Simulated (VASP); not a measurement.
# AgPd (R-3m) in VASP: notebook, part 2 of 2

VASP 6.6.1.

**3. Single point, PBE (the same crystal in its conventional cell)**

INCAR

```
SYSTEM = AgPd
ALGO = Fast
EDIFF = 1E-7
ENCUT = 520
GGA = PE
ISIF = 2
ISMEAR = 0
LASPH = .TRUE.
LCHARG = .FALSE.
LREAL = .FALSE.
LWAVE = .FALSE.
NBANDS = 40
NELM = 100
PREC = Accurate
SIGMA = 0.1
```

KPOINTS

```
k-points
0
G
  15 15 4
  0 0 0
```

POSCAR

```
AgPd
1.0
    2.8498007073      0.0000000000      0.0000000000
   -1.4249003536      2.4679998082      0.0000000000
    0.0000000000      0.0000000000     14.0066021186
Ag Pd
3 3
Direct
    0.0000000000      0.0000000000      0.0000000000
    0.6666666667      0.3333333333      0.3333333333
    0.3333333333      0.6666666667      0.6666666667
    0.6666666667      0.3333333333      0.8333333333
    0.3333333333      0.6666666667      0.1666666667
    0.0000000000      0.0000000000      0.5000000000
```

Potentials or basis: VASP PAW PBE potentials, release 64 (Ag, Pd).

Started as:

```console
$ cat potpaw_PBE.64/Ag/POTCAR potpaw_PBE.64/Pd/POTCAR > POTCAR
$ mpirun -np 1 vasp_std > vasp.out
```

OUTCAR:

```text
SYSTEM = AgPd
   EDIFF = 1E-7
   ENCUT = 520
   GGA = PE
   ISIF = 2
   ISMEAR = 0
   LASPH = .TRUE.
   LREAL = .FALSE.
   NELM = 100
   PREC = Accurate

 ion  position               nearest neighbor table
   1  0.000  0.000  0.000-   4 2.86   5 2.86   5 2.86   4 2.86   4 2.86   5 2.86
   2  0.667  0.333  0.333-   5 2.86   5 2.86   5 2.86   6 2.86   6 2.86   6 2.86
   3  0.333  0.667  0.667-   4 2.86   4 2.86   4 2.86   6 2.86   6 2.86   6 2.86
   4  0.667  0.333  0.833-   3 2.86   3 2.86   3 2.86   1 2.86   1 2.86   1 2.86
   5  0.333  0.667  0.167-   2 2.86   2 2.86   2 2.86   1 2.86   1 2.86   1 2.86
   6  0.000  0.000  0.500-   2 2.86   3 2.86   3 2.86   2 2.86   2 2.86   3 2.86

  LATTYP: Found a hexagonal cell.
 ALAT       =     2.8498007073
 C/A-ratio  =     4.9149409230

  Lattice vectors:

 A1 = (   2.8498007073,   0.0000000000,   0.0000000000)
 A2 = (  -1.4249003536,   2.4679998082,   0.0000000000)
 A3 = (   0.0000000000,   0.0000000000,  14.0066021186)

Analysis of symmetry for initial positions (statically):
=====================================================================
 Subroutine PRICEL returns following result:

  LATTYP: Found a trigonal (rhomboedric) cell.
 ALAT       =     4.9502973545
 COS(alpha) =     0.8342946959

  Lattice vectors:

 A1 = (   1.4249003535,  -0.8226666027,  -4.6688673724)
 A2 = (  -1.4249003534,  -0.8226666029,  -4.6688673738)
 A3 = (  -0.0000000001,   1.6453332055,  -4.6688673724)

   3 primitive cells build up your supercell.

 Routine SETGRP: Setting up the symmetry group for a
 hexagonal supercell.

 Subroutine GETGRP returns: Found 12 space group operations
 (whereof 12 operations were pure point group operations)
 out of a pool of 24 trial point group operations.

[... 144 lines left out ...]
     AMIX     =   0.40;   BMIX     =  1.00
     AMIX_MAG =   1.60;   BMIX_MAG =  1.00
  volume/ion in A,a.u.               =      16.42       110.80
  Fermi-wavevector in a.u.,A,eV,Ry     =   1.410450  2.665363 27.066993  1.989368
  Thomas-Fermi vector in A             =   2.532402
   LORBIT       =      0    0 simple, 1 ext, 2 COOP (PROOUT), +10 PAW based schemes
   GGA     = PE    functional components
   LHFCALC =     F    Hartree Fock is set to
   AEXX    =    0.0000 exact exchange contribution
   IVDW    =     0    specifies the selected vdW correction
   LEPSILON=     F    determine dielectric tensor
   LRPA    =     F    only Hartree local field effects (RPA)
 non-spin polarized calculation
 RMM-DIIS sequential band-by-band and
 Gauss-broadening in eV      SIGMA  =   0.10
  energy-cutoff  :      520.00
  volume of cell :       98.51
 maximum number of plane-waves:      2681
 NGX is ok and might be reduce to    24
   NGX = 11   NGY = 11   NGZ = 53

 number of electron      62.9999996 magnetization

 Free energy of the ion-electron system (eV)
  ---------------------------------------------------
  ext. energy  EPLUGINS =         0.00000000
  ---------------------------------------------------
  free energy    TOTEN  =       -24.17326870 eV

  energy without entropy =      -24.15585747  energy(sigma->0) =      -24.16456309

 E-fermi :   8.3207     XC(G=0): -12.4638

 val. band max:        8.2981920462   @ k =   0.2667   0.0000   0.5000
 cond. band min:       8.3223850259   @ k =   0.3333   0.0667   0.0000
 fundamental gap:      0.0241929796
 Fermi energy:         8.3206660723

 k-point     1 :       0.0000    0.0000    0.0000
  band No.  band energies     occupation
      1       1.2746      2.00000
      2       1.9910      2.00000
      3       1.9910      2.00000
      4       2.7493      2.00000
      5       2.9991      2.00000
      6       2.9991      2.00000
[... 1021 lines left out ...]
     39      15.3458      0.00000
     40      16.2620      0.00000

 [... further k-points ...]

------------------------ aborting loop because EDIFF is reached ----------------------------------------

  FORCE on cell =-STRESS in cart. coord.  units (eV):
  Direction    XX          YY          ZZ          XY          YZ          ZX
  --------------------------------------------------------------------------------------
  -------------------------------------------------------------------------------------
  Total       -0.1309629     -0.1309629     -0.1194877     -0.0000000     -0.0000000     -0.0000000
  in kB       -2.1299351     -2.1299351     -1.9433067     -0.0000000     -0.0000000     -0.0000000
  external PRESSURE =      -2.0677257 kB  Pullay stress =       0.0000000 kB

 VOLUME and BASIS-vectors are now :
 -----------------------------------------------------------------------------
  energy-cutoff  :      520.00
  volume of cell :       98.51
      direct lattice vectors                 reciprocal lattice vectors
     2.849800707  0.000000000  0.000000000     0.350901731  0.202593209  0.000000000
    -1.424900354  2.467999808  0.000000000     0.000000000  0.405186417  0.000000000
     0.000000000  0.000000000 14.006602119     0.000000000  0.000000000  0.071394903

 POSITION                                       TOTAL-FORCE (eV/Angst)
 -----------------------------------------------------------------------------------
      0.00000      0.00000      0.00000         0.000000      0.000000      0.000000
      1.42490      0.82267      4.66887         0.000000     -0.000000     -0.000000
     -0.00000      1.64533      9.33773        -0.000000      0.000000      0.000000
      1.42490      0.82267     11.67217        -0.000000     -0.000000      0.000000
     -0.00000      1.64533      2.33443        -0.000000      0.000000      0.000000
      0.00000      0.00000      7.00330        -0.000000      0.000000      0.000000
 -----------------------------------------------------------------------------------
    total drift:                                0.000000      0.000000      0.000000

  FREE ENERGIE OF THE ION-ELECTRON SYSTEM (eV)
  ---------------------------------------------------
  free  energy   TOTEN  =       -24.1732687025 eV

  energy  without entropy=      -24.1558574710  energy(sigma->0) =      -24.16456309
```

stdout:

```text
POSCAR found type information on POSCAR AgPd
 POSCAR found :  2 types and       6 ions
 scaLAPACK will be used
 LDA part: xc-table for (Slater+PW92), standard interpolation
 POSCAR, INCAR and KPOINTS ok, starting setup
 FFT: planning ... GRIDC
 FFT: planning ... GRID_SOFT
 FFT: planning ... GRID
 WAVECAR not read
 entering main loop
```

Run time: 3.2 min. Hardware: 1 thread of Intel Xeon 6975P-C (Granite Rapids), shared host; peak memory 0.46 GiB.

What came out:

```
Free energy            : -24.1733 eV
Pressure               : -0.2 GPa
Band gap on the k mesh : none (metal or under the smearing width)
```
